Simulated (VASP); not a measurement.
# Au (Gold): structure and properties in VASP

What structure and properties does PBEsol give Au (Gold), and how near are they to the measured ones? The steps: relaxing cell and atoms (PBEsol), density, ELF and potential (PBEsol), band structure (PBEsol), total and projected DOS (PBEsol), volume scan with PBEsol, fit for PBEsol, elastic constants (PBEsol), core levels (PBEsol), band structure (PBEsol + SOC) and self-consistent run (PBEsol), changed input. Left out of this account: 1 further run (phonons: it ended without a result to show). The start is a cell from a database of measured crystal structures.

Program: VASP 6.6.1. Level of theory: PBEsol; plane waves and PAW (Au), in the first sound run; inputs show where later runs differ. Results are calculated unless marked as measured.

**Measured values to reproduce.**

For Au, fcc (bulk gold, literature value, 298 K), “Mechanisms for carbon adsorption on Au(110)-(2*1): A work function analysis” (2018, arxiv:1805.06931) quotes earlier work: lattice constant a (cubic lattice constant) 4.078 Å [Literature room-temperature value quoted in the computational methods part; includes …].

“Exploring toroidal anvil profiles for larger sample volumes above 4 Mbar” (2024, pmc:11102561) quotes from earlier work for Au, fcc (earlier literature value): bulk modulus (ambient isothermal K0) 167 GPa [Literature ultrasonic value used as fixed fit input; rounded, table lists 166.7 GPa].

The database entry behind the starting cell differs from later determinations by our own check (about 0.15 % short), so it need not match the best structure at ambient conditions.

## 1. Set-up

Before any relaxation, the start is as follows. It takes space group Fm-3m (No. 225, cubic). The conventional cell has a = 4.072 Å, b = 4.072 Å, c = 4.072 Å, α = 90.00°, β = 90.00°, γ = 90.00°. Au has 12 Au at 2.88 Å nearest.

## 2. Relaxing cell and atoms (PBEsol)

Properties are meant for the cell that this level of theory prefers, so cell and atoms are relaxed first (ISIF = 3) until forces and stress are small; EDIFFG sets the threshold. PBEsol restores the gradient expansion of exchange and is tuned for the cells of solids.

File INCAR:

```
SYSTEM = Au
PREC = Accurate
ENCUT = 400
EDIFF = 1E-06
NELM = 100
ISMEAR = 1
SIGMA = 0.2
LREAL = .FALSE.
ALGO = Normal
GGA = PS
NBANDS = 11
LASPH = .TRUE.
LORBIT = 11
LWAVE = .FALSE.
LCHARG = .FALSE.
KPAR = 2
IBRION = 2
NSW = 60
ISIF = 3
EDIFFG = -0.01
```

File POSCAR:

```
Au
1.0
    0.0000000000      2.0360000000      2.0360000000
    2.0360000000      0.0000000000      2.0360000000
    2.0360000000      2.0360000000      0.0000000000
Au
1
Direct
    0.0000000000      0.0000000000      0.0000000000
```

File KPOINTS:

```
Automatic mesh
0
Gamma
9 9 9
0 0 0
```

The projector-augmented-wave data sets are Au (PBE family, release 64).

Launch:

```bash
> mpirun -np 2 vasp_std
```

What it wrote:

```text
[banner, memory and clock lines left out]
running    2 mpi-ranks, on    1 nodes
 distrk:  each k-point on    1 cores,    2 groups
 distr:  one band on    1 cores,    1 groups

 POSCAR found type information on POSCAR Au
 POSCAR found :  1 types and       1 ions
|                                                                             |
|               ----> ADVICE to this user running VASP <----                  |
|                                                                             |
|     You enforced a specific xc type in the INCAR file but a different       |
|     [... a line on the potential file left out ...]
|     I HOPE YOU KNOW WHAT YOU ARE DOING!                                     |
|                                                                             |

 LDA part: xc-table for (Slater+PW92), standard interpolation
 POSCAR, INCAR and KPOINTS ok, starting setup
 FFT: planning ... GRIDC
 FFT: planning ... GRID_SOFT
 FFT: planning ... GRID
 WAVECAR not read
 entering main loop
       N       E                     dE             d eps       ncg     rms          rms(c)
DAV:   1     0.346141631867E+02    0.34614E+02   -0.48677E+03   890   0.704E+02
DAV:   2    -0.388317474700E+01   -0.38497E+02   -0.36014E+02   857   0.162E+02
DAV:   3    -0.428220493650E+01   -0.39903E+00   -0.39890E+00   875   0.160E+01
DAV:   4    -0.428345949545E+01   -0.12546E-02   -0.12545E-02   860   0.107E+00
DAV:   5    -0.428346823227E+01   -0.87368E-05   -0.87372E-05   866   0.835E-02    0.981E+00
DAV:   6    -0.397295307310E+01    0.31052E+00   -0.89702E-01   803   0.799E+00    0.608E+00
DAV:   7    -0.395085788917E+01    0.22095E-01   -0.71024E-02   875   0.222E+00    0.291E+00
DAV:   8    -0.394784782681E+01    0.30101E-02   -0.12203E-03   821   0.338E-01    0.248E-01
DAV:   9    -0.394784150837E+01    0.63184E-05   -0.27125E-05   863   0.420E-02    0.149E-02
DAV:  10    -0.394784391851E+01   -0.24101E-05   -0.13917E-06   854   0.103E-02    0.953E-04
DAV:  11    -0.394784398418E+01   -0.65674E-07   -0.26441E-08   448   0.130E-03
   1 F= -.39478440E+01 E0= -.39483942E+01  d E =-.394784E+01
 curvature:   0.00 expect dE= 0.000E+00 dE for cont linesearch  0.000E+00
 trial: gam= 0.00000 g(F)=  0.125E-63 g(S)=  0.237E-02 ort = 0.000E+00 (trialstep = 0.100E+01)
 search vector abs. value=  0.237E-02
 bond charge predicted
       N       E                     dE             d eps       ncg     rms          rms(c)
DAV:   1    -0.398778121110E+01   -0.39937E-01   -0.77787E-01   806   0.860E+00    0.120E+00
DAV:   2    -0.394878010356E+01    0.39001E-01   -0.11695E-01   800   0.285E+00    0.536E-01
DAV:   3    -0.394692018569E+01    0.18599E-02   -0.77708E-03   857   0.715E-01    0.384E-01
DAV:   4    -0.394689127566E+01    0.28910E-04   -0.25542E-04   809   0.110E-01    0.155E-02
DAV:   5    -0.394689248789E+01   -0.12122E-05   -0.67551E-06   896   0.190E-02    0.181E-03
DAV:   6    -0.394689254610E+01   -0.58209E-07   -0.29291E-07   521   0.379E-03
   2 F= -.39468925E+01 E0= -.39470170E+01  d E =0.951438E-03
 trial-energy change:    0.000951  1 .order    0.000902   -0.002371    0.004175
 step:   0.3519(harm=  0.3622)  dis= 0.00000  next Energy=    -3.948259 (dE=-0.415E-03)
 bond charge predicted
       N       E                     dE             d eps       ncg     rms          rms(c)
DAV:   1    -0.396550806239E+01   -0.18616E-01   -0.32627E-01   803   0.555E+00    0.782E-01
DAV:   2    -0.394895577271E+01    0.16552E-01   -0.50103E-02   797   0.186E+00    0.316E-01
DAV:   3    -0.394825159996E+01    0.70417E-03   -0.30029E-03   857   0.443E-01    0.223E-01
DAV:   4    -0.394826021317E+01   -0.86132E-05   -0.13364E-04   809   0.701E-02    0.111E-02
DAV:   5    -0.394826008685E+01    0.12632E-06   -0.13064E-06   836   0.976E-03
   3 F= -.39482601E+01 E0= -.39486074E+01  d E =-.416103E-03
 curvature:  -0.18 expect dE=-0.237E-06 dE for cont linesearch -0.237E-06
 trial: gam= 0.00000 g(F)=  0.199E-62 g(S)=  0.131E-05 ort =-0.558E-04 (trialstep = 0.870E+00)
 search vector abs. value=  0.131E-05
 reached required accuracy - stopping structural energy minimisation
```

Run time: 3.8 s. Hardware: 2 MPI ranks of Intel Xeon 6975P-C (Granite Rapids), shared host; peak memory 0.24 GiB; 6.8 s of CPU time.

The logs omit lines about the potential files and the build; timing stands in the text.

From OUTCAR (step 2):

```text
ion  position               nearest neighbor table
   1  0.000  0.000  0.000-

  LATTYP: Found a face centered cubic cell.
 ALAT       =     4.0720000000

 Subroutine GETGRP returns: Found 48 space group operations
 (whereof 48 operations were pure point group operations)

The static configuration has the point symmetry O_h .

 Found     35 irreducible k-points:

   k-points           NKPTS =     35   k-points in BZ     NKDIM =     35   number of bands    NBANDS=     11

   dimension x,y,z NGX =    20 NGY =   20 NGZ =   20
   dimension x,y,z NGXF=    40 NGYF=   40 NGZF=   40

   ENCUT  =  400.0 eV  29.40 Ry    5.42 a.u.   4.70  4.70  4.70*2*pi/ulx,y,z

   NELECT =      11.0000    total number of electrons

 k-points in reciprocal lattice and weights: Automatic mesh
   0.00000000  0.00000000  0.00000000       0.001
   0.11111111  0.00000000  0.00000000       0.011
   0.22222222  0.00000000  0.00000000       0.011
   0.33333333  0.00000000  0.00000000       0.011
   0.44444444  0.00000000  0.00000000       0.011
   0.11111111  0.11111111  0.00000000       0.008
   0.22222222  0.11111111  0.00000000       0.033
   0.33333333  0.11111111  0.00000000       0.033
   0.44444444  0.11111111  0.00000000       0.033
[...]
-0.33333333  0.44444444  0.11111111       0.033
  -0.33333333  0.44444444  0.22222222       0.033

 average (electrostatic) potential at core
       1 -64.0288

 E-fermi :   9.2301

 k-point     1 :       0.0000    0.0000    0.0000
  band No.  band energies     occupation
    ...
      2       4.6412      2.00000
      3       4.6412      2.00000
      4       4.6412      2.00000
      5       6.1785      2.00000
      6       6.1785      2.00000
      7      23.8270      0.00000
      8      27.8359      0.00000
      9      27.8359      0.00000
     10      27.8359      0.00000
     11      32.7119      0.00000

 k-point     2 :       0.1111    0.0000    0.0000
  band No.  band energies     occupation
    ...
      2       4.5123      2.00000
      3       4.7778      2.00000
      4       4.7778      2.00000
      5       6.1252      2.00000
      6       6.1252      2.00000
      7      24.2544      0.00000
      8      25.6381      0.00000
      9      28.3340      0.00000
     10      28.3340      0.00000
     11      33.1204      0.00000

 k-point     3 :       0.2222    0.0000    0.0000
  band No.  band energies     occupation
    ...
      2       4.4100      2.00000
      3       4.9362      2.00000
      4       4.9362      2.00000
      5       6.2344      2.00000
      6       6.2344      2.00000
      7      21.5509      0.00000
      8      25.0140      0.00000
      9      29.2837      0.00000
     10      29.2837      0.00000
     11      31.0092      0.00000

  Total       -0.0030106     -0.0030106     -0.0030106     -0.0000000      0.0000000      0.0000000
  in kB       -0.2839089     -0.2839089     -0.2839089     -0.0000000      0.0000000      0.0000000
  external PRESSURE =      -0.2839089 kB  Pullay stress =       0.0000000 kB

  energy-cutoff  :      400.00
  volume of cell :       16.99
      direct lattice vectors                 reciprocal lattice vectors
    -0.000000000  2.040423608  2.040423608    -0.245047155  0.245047155  0.245047155
     2.040423608 -0.000000000  2.040423608     0.245047155 -0.245047155  0.245047155
     2.040423608  2.040423608 -0.000000000     0.245047155  0.245047155 -0.245047155

 POSITION                                       TOTAL-FORCE (eV/Angst)
 -----------------------------------------------------------------------------------
      0.00000      0.00000     -0.00000         0.000000      0.000000      0.000000
 -----------------------------------------------------------------------------------
    total drift:                                0.000000     -0.000000      0.000000

  FREE ENERGIE OF THE ION-ELECTRON SYSTEM (eV)
  ---------------------------------------------------
  free  energy   TOTEN  =        -3.9482600868 eV

  energy  without entropy=       -3.9493019923  energy(sigma->0) =       -3.94860739

 reached required accuracy - stopping structural energy minimisation

 total charge
# of ion       s       p       d       tot
------------------------------------------
    1        0.537   0.359   8.753   9.649

[... 3 further parts left out ...]
```

This run has no spin polarisation. Its electron count is odd, so without a moment it is a metal by construction. The k-mesh is coarse for a metal. The PAW data sets were made with PBE, which is usual practice but a small mismatch for other functionals. The run keeps the 48 symmetry operations of its start, so it cannot find a distortion of lower symmetry.

Step by step:

```csv
step,energy less that of the first step (eV),largest force (eV/Å),pressure (GPa),volume (Å³)
1,0.0000,0.0000,1.21,16.88
2,0.0010,0.0000,-2.10,17.19
3,-0.0004,0.0000,-0.03,16.99
```

```csv
"conventional cell, symmetrised",before,after,change
a (Å),4.072,4.081,+0.2 %
b (Å),4.072,4.081,+0.2 %
c (Å),4.072,4.081,+0.2 %
volume (Å³/atom),16.88,16.99,+0.7 %
```

The relaxed structure:

```
Au
1.0
     0.00000    2.04042    2.04042
     2.04042    0.00000    2.04042
     2.04042    2.04042    0.00000
Au
1
Direct
  0.00000 0.00000 0.00000
```

This step gave:

| Quantity | Value |
| --- | --- |
| electrons | 11 |
| bands | 11 |
| irreducible k-points | 35 |
| symmetry operations | 48 |
| free energy (TOTEN) | -3.948 eV |
| energy at zero smearing | -3.949 eV |
| Fermi energy | 9.230 eV |
| pressure | -0.02839 GPa |
| metallic | yes |
| SCF cycles over all ionic steps | 22 |

It ends with forces that vanish by symmetry and a pressure of -0.03 GPa. The volume lies +0.7 % from that of the database's start.

(Continued in part 2 of 5.)

[Lines on the potential files, build, host, timing and source positions are cut from VASP's logs without a mark.]

[Logs are printed without paths, hosts, clocks, repeated set-up lines and the standing remarks that a program may print on its own settings, such as how far it seeks lower states.]

[Hosts, paths, dates, database ids (printed as entryN), source tags and the programs' standing remarks are cut or masked in the printed files.]

[A measured line is paired with the nearest computed mode of its activity, which favours agreement.]

[In band tables of VASP the shares of atoms and orbitals are scaled to a sum of 1 inside the atoms' spheres.]
